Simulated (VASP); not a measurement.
# Ba8Zn8F31 (a cell with a defect) in VASP: single point with LDA

Aim: the single point of Ba8Zn8F31 (a cell with a defect) with LDA.

Program: VASP 6.6.1. These are calculated values, not measurements. Logs are shortened: lines on timing, memory, paths and dates and some standing lists are left out, and cuts for length are marked.

## 1. The cell of the first run

The cell holds a defect, 47 atoms: a = 8.262 Å, b = 11.398 Å, c = 7.377 Å, α = 90.00°, β = 106.26°, γ = 90.00°.

## 2. Single point, LDA

INCAR

```
PREC     = Accurate       # precision mode
ENCUT    = 520            # plane-wave cutoff, eV
EDIFF    = 1E-6           # SCF threshold, eV
ISMEAR   = 0              # smearing method
SIGMA    = 0.01           # smearing width, eV
LREAL    = Auto         
LASPH    = True           # aspherical terms in the spheres
NELM     = 80             # most SCF steps
ALGO     = Normal         # electronic algorithm
ISIF     = 2              # what is computed and relaxed
LWAVE    = False          # write WAVECAR
LCHARG   = False          # write CHGCAR
GGA      = CA             # functional
NBANDS   = 226            # bands
NELECT   = 392.0
```

KPOINTS

```
Automatic mesh
0
Gamma
  1 1 1
  0.25 0.25 0.25
```

POSCAR

```
Ba8Zn8F31
1.0
    8.2620084200      0.0000000000      0.0000000000
    0.0000000000      0.0000000000    -11.3977359900
   -2.0655021000      7.0818992600      0.0000000000
Ba Zn F
8 8 31
Direct
    0.0744697701      0.0218403023      0.2902421970
    0.4443587651      0.2468310375      0.7331867920
    0.0684593576      0.5255761324      0.2764948961
    0.4238800067      0.7700560890      0.6971734303
    0.5765834984      0.0200992548      0.2995323602
    0.9241459247      0.2575004372      0.7265528372
    0.5808709285      0.5161178505      0.3149657907
    0.9306998893      0.7631586666      0.7138028676
    0.2957486829      0.2541917099      0.1771085628
    0.2053061209     -0.0012462124      0.8223922406
    0.2992635753      0.7525205890      0.1781654827
    0.2133120709      0.5003002355      0.8397329278
    0.8007355799      0.2549856395      0.1924689903
    0.7103844644     -0.0069816497      0.8291128953
    0.7907510669      0.7497045034      0.1765115478
    0.6996931499      0.4953183689      0.8239109010
    0.0407990197      0.2464401704      0.1444335711
    0.4481150152      0.4801113138      0.8199149390
    0.2747831627      0.0932000882      0.0527986895
    0.2297057958      0.3349947747      0.9142780435
    0.3222150489      0.3886044565      0.3425503401
    0.3517956413      0.1511423849      0.4016299718
    0.1619946199      0.1361815190      0.6565923673
    0.0355681677      0.7402764029      0.1357798190
    0.4590179696      0.9984088954      0.8301726393
    0.2801242254      0.5862219485      0.0674919231
    0.2423212326      0.8343717567      0.9381583606
    0.1439177024      0.8963164271      0.5991082115
    0.3463325201      0.6481596877      0.3995959129
    0.1607492298      0.6130504344      0.6454733162
    0.3346666153      0.8871073175      0.3443745682
    0.5399689446      0.2600334841      0.1637669441
    0.9689098124      0.4906184882      0.8480436927
    0.7544791388      0.0950341367      0.0514799754
    0.7405090785      0.3387390271      0.9564276123
    0.6510234298      0.3848574843      0.6095980529
    0.8529321029      0.1477799627      0.4032608902
    0.6702542503      0.1249337589      0.6539370062
    0.8659868623      0.3835497685      0.3761253729
    0.5424397773      0.7441616482      0.1678090801
    0.9672069781      0.9933820199      0.8624751321
    0.7545811941      0.5812905305      0.0592171654
    0.7281811218      0.8308205251      0.9366364525
    0.6579876987      0.8917707875      0.6004602500
    0.8544306747      0.6491182114      0.3999509024
    0.6643546455      0.6287106498      0.6571703196
    0.8371614419      0.8891230687      0.3301385566
```

Potentials or basis: VASP PAW LDA potentials, release 64 (Ba_sv, Zn, F).

Run with:

```sh
> cat potpaw_LDA.64/Ba_sv/POTCAR potpaw_LDA.64/Zn/POTCAR potpaw_LDA.64/F/POTCAR > POTCAR
> mpirun -np 1 vasp_std > vasp.out
```

OUTCAR:

```text
PREC = Accurate
   ENCUT = 520
   EDIFF = 1E-6
   ISMEAR = 0
   LREAL = Auto
   LASPH = True
   NELM = 80
   ISIF = 2
   GGA = CA
   NELECT = 392.0

 ion  position               nearest neighbor table
   1  0.074  0.022  0.290-  47 2.56  31 2.58  28 2.61  37 2.64  22 2.65  17 2.76  19 2.84  34 2.86
                            23 2.90  41 3.05  13 3.43   9 3.45  10 3.78  11 3.80  15 3.84  14 3.87
   2  0.444  0.247  0.733-  38 2.52  23 2.57  22 2.59  36 2.66  20 2.70  18 2.73  35 2.75  25 2.91
                            32 3.05  21 3.21  16 3.48  14 3.58  10 3.61  12 3.67   9 3.81  13 3.82
   3  0.068  0.526  0.276-  21 2.55  39 2.58  45 2.62  29 2.62  24 2.64  42 2.71  26 2.72  30 2.80
                            33 3.06  17 3.32  15 3.37  11 3.41  13 3.74  12 3.75   9 3.80  16 3.85
   4  0.424  0.770  0.697-  29 2.52  44 2.64  46 2.64  28 2.65  43 2.73  27 2.73  30 2.76  25 2.77
                            31 2.83  14 3.42  10 3.44  11 3.68  12 3.82  16 3.83   8 4.11   8 4.16
   5  0.577  0.020  0.300-  47 2.58  44 2.59  31 2.60  37 2.63  22 2.65  19 2.77  38 2.78  34 2.78
                            32 2.90  40 3.28  13 3.47   9 3.48  14 3.76  11 3.77  15 3.79   1 4.13
   6  0.924  0.258  0.727-  38 2.52  23 2.57  37 2.61  36 2.62  20 2.67  35 2.73  33 2.80  39 2.88
                            17 2.96  41 3.16  16 3.47  12 3.60  14 3.68  10 3.70  13 3.78   9 3.84
   7  0.581  0.516  0.315-  36 2.57  21 2.64  45 2.65  29 2.66  39 2.73  46 2.74  26 2.76  42 2.77
                            40 2.80  32 3.11  15 3.48  11 3.52  16 3.61  13 3.73   9 3.76   3 4.12
   8  0.931  0.763  0.714-  45 2.57  46 2.62  44 2.62  28 2.64  30 2.71  43 2.76  27 2.76  41 2.83
                            24 3.00  47 3.07  33 3.25  14 3.43  10 3.46  12 3.75  16 3.81  15 3.81
   9  0.296  0.254  0.177-  21 1.93  22 1.98  19 2.04  32 2.05  17 2.05  20 2.08   1 3.45   5 3.48
                             7 3.76   3 3.80   2 3.81   6 3.84
  10  0.205  0.999  0.822-  19 1.96  23 1.96  28 1.97  27 2.05  41 2.07  25 2.08   4 3.44   8 3.46
                             2 3.61   6 3.70   1 3.78
  11  0.299  0.753  0.178-  31 1.93  27 1.94  29 1.97  40 2.03  26 2.05  24 2.12   3 3.41   7 3.52
                             4 3.68   5 3.77   1 3.80   8 3.90
  12  0.213  0.500  0.840-  30 1.88  26 1.89  20 1.96  18 2.00  33 2.04   6 3.60   2 3.67   3 3.75
                             8 3.75   4 3.82
  13  0.801  0.255  0.192-  35 1.93  37 1.93  39 1.97  34 2.08  32 2.11  17 2.11   1 3.43   5 3.47
                             7 3.73   3 3.74   6 3.78   2 3.82   6 3.85
  14  0.710  0.993  0.829-  38 1.95  34 1.96  44 1.99  43 2.00  41 2.07  25 2.08   4 3.42   8 3.43
                             2 3.58   6 3.68   5 3.76   1 3.87
  15  0.791  0.750  0.177-  47 1.93  43 1.93  45 1.96  40 2.04  42 2.09  24 2.13   3 3.37   7 3.48
                             5 3.79   8 3.81   1 3.84
  16  0.700  0.495  0.824-  46 1.93  42 1.93  36 1.97  35 2.02  18 2.08  33 2.18   6 3.47   2 3.48
                             7 3.61   8 3.81   4 3.83   3 3.85
  17  0.041  0.246  0.144-   9 2.05  13 2.11   1 2.76   6 2.96   3 3.32
  18  0.448  0.480  0.820-  12 2.00  16 2.08   2 2.73
  19  0.275  0.093  0.053-  10 1.96   9 2.04   5 2.77   1 2.84
  20  0.230  0.335  0.914-  12 1.96   9 2.08   6 2.67   2 2.70
  21  0.322  0.389  0.343-   9 1.93   3 2.55   7 2.64   2 3.21
  22  0.352  0.151  0.402-   9 1.98   2 2.59   5 2.65   1 2.65
  23  0.162  0.136  0.657-  10 1.96   6 2.57   2 2.57   1 2.90
  24  0.036  0.740  0.136-  11 2.12  15 2.13   3 2.64   8 3.00
[... 260 lines left out ...]
 non-spin polarized calculation
 Gauss-broadening in eV      SIGMA  =   0.01
  energy-cutoff  :      520.00
  volume of cell :      666.89
 maximum number of plane-waves:     17955
 NGX is ok and might be reduce to    64
   NGX = 31   NGY = 43   NGZ = 27

 number of electron     392.0000015 magnetization

 Free energy of the ion-electron system (eV)
  ---------------------------------------------------
  ext. energy  EPLUGINS =         0.00000000
  ---------------------------------------------------
  free energy    TOTEN  =      -253.80033554 eV

  energy without entropy =     -253.80033554  energy(sigma->0) =     -253.80033554

 E-fermi :  -0.6382     XC(G=0): -10.5497

 val. band max:       -0.7107445694   @ k =   0.2500   0.2500   0.2500
 cond. band min:       4.2525543822   @ k =   0.2500   0.2500   0.2500
 fundamental gap:      4.9632989516
 Fermi energy:        -0.6382160236

 k-point     1 :       0.2500    0.2500    0.2500
  band No.  band energies     occupation
      1     -24.6622      2.00000
      2     -24.5876      2.00000
      3     -24.5154      2.00000
      4     -24.4912      2.00000
      5     -24.4173      2.00000
      6     -24.3726      2.00000
[... 200 lines left out ...]
    207       7.0086      0.00000
    208       7.0816      0.00000

 k-point     2 :      -0.2500    0.2500   -0.2500
  band No.  band energies     occupation
      1     -24.6626      2.00000
      2     -24.5866      2.00000
      3     -24.5160      2.00000
      4     -24.4915      2.00000
      5     -24.4175      2.00000
      6     -24.3710      2.00000
[... 200 lines left out ...]
    207       6.9923      0.00000
    208       7.0629      0.00000
 [bands above 208 left out]

------------------------ aborting loop because EDIFF is reached ----------------------------------------

  FORCE on cell =-STRESS in cart. coord.  units (eV):
  Direction    XX          YY          ZZ          XY          YZ          ZX
  --------------------------------------------------------------------------------------
  -------------------------------------------------------------------------------------
  Total       -1.5135177     -3.8961642     -2.5594280     -0.3809652      0.5267309      0.2431100
  in kB       -3.6361696     -9.3603884     -6.1489296     -0.9152545      1.2654511      0.5840626
  external PRESSURE =      -6.3818292 kB  Pullay stress =       0.0000000 kB

 VOLUME and BASIS-vectors are now :
 -----------------------------------------------------------------------------
  energy-cutoff  :      520.00
  volume of cell :      666.89
      direct lattice vectors                 reciprocal lattice vectors
     8.262008420  0.000000000  0.000000000     0.121035945  0.035301265  0.000000000
     0.000000000  0.000000000-11.397735990     0.000000000  0.000000000 -0.087736723
    -2.065502100  7.081899260  0.000000000     0.000000000  0.141205059  0.000000000

 POSITION                                       TOTAL-FORCE (eV/Angst)
 -----------------------------------------------------------------------------------
      0.01577      2.05547     -0.24893         0.012565     -0.084270     -0.000579
      2.15690      5.19235     -2.81331        -0.047077      0.057757     -0.035379
     -0.00549      1.95811     -5.99038        -0.010414     -0.028437      0.046516
      2.06209      4.93731     -8.77690        -0.025966      0.103437      0.017170
      4.14505      2.12126     -0.22909        -0.018942     -0.096074     -0.004858
      6.13461      5.14537     -2.93492         0.056304      0.057788     -0.031267
[... 39 lines left out ...]
      4.13152      4.65401     -7.16588        -0.003021     -0.036538      0.014313
      6.23473      2.33801    -10.13399         0.001294      0.062125      0.048432
 -----------------------------------------------------------------------------------
    total drift:                                0.001569     -0.006337     -0.000568

  FREE ENERGIE OF THE ION-ELECTRON SYSTEM (eV)
  ---------------------------------------------------
  free  energy   TOTEN  =      -253.8003355425 eV

  energy  without entropy=     -253.8003355425  energy(sigma->0) =     -253.80033554
```

Run time: 14 min. Hardware: 1 thread of Intel Xeon Platinum 8259CL at 2.50GHz (Skylake/Cascade Lake), shared host; peak memory 0.61 GiB.

Results:

| Item | Value |
| --- | --- |
| Free energy | -253.8003 eV |
| Largest force | 0.108 eV/Å |

Forces on the atoms (eV/Å):
```
Ba   0.013 -0.084 -0.001
Ba  -0.047  0.058 -0.035
Ba  -0.010 -0.028  0.047
Ba  -0.026  0.103  0.017
Ba  -0.019 -0.096 -0.005
Ba   0.056  0.058 -0.031
Ba   0.019 -0.100  0.014
Ba   0.028  0.073  0.001
Zn   0.004 -0.039 -0.003
Zn  -0.003  0.020  0.017
Zn  -0.011 -0.019 -0.003
Zn  -0.006 -0.029  0.050
Zn   0.000 -0.012  0.010
Zn   0.001  0.022  0.015
Zn   0.010 -0.019  0.011
Zn   0.006  0.012  0.009
F   -0.013 -0.020 -0.034
F    0.011  0.004 -0.027
F   -0.002  0.001 -0.030
F    0.001  0.047  0.006
F    0.017  0.076  0.037
F   -0.006  0.029 -0.010
F   -0.008 -0.076  0.028
F    0.000 -0.031 -0.054
F   -0.004  0.025 -0.026
F    0.010  0.021 -0.036
F   -0.002  0.002 -0.013
F   -0.007 -0.040  0.006
F    0.003 -0.002  0.039
F    0.004 -0.074 -0.013
F    0.005  0.058  0.027
F    0.012 -0.011 -0.021
F   -0.015  0.018 -0.019
F    0.002  0.011 -0.037
F    0.004  0.009 -0.034
F   -0.012 -0.022  0.008
F    0.006  0.043  0.007
F    0.002 -0.070  0.065
F   -0.021  0.066  0.022
F    0.002 -0.019 -0.027
F    0.002  0.014 -0.029
F   -0.010  0.002 -0.029
F    0.002  0.003  0.002
F    0.002 -0.034  0.004
F   -0.001  0.027  0.013
F   -0.003 -0.037  0.014
F    0.001  0.062  0.048
```

Caveat: the cell carries a net charge on a neutralising background, which shifts energy and pressure; the cell is charged against a uniform background, so pressure and absolute levels hang on convention; spin-orbit coupling is left out, which moves the levels of the heavy elements.
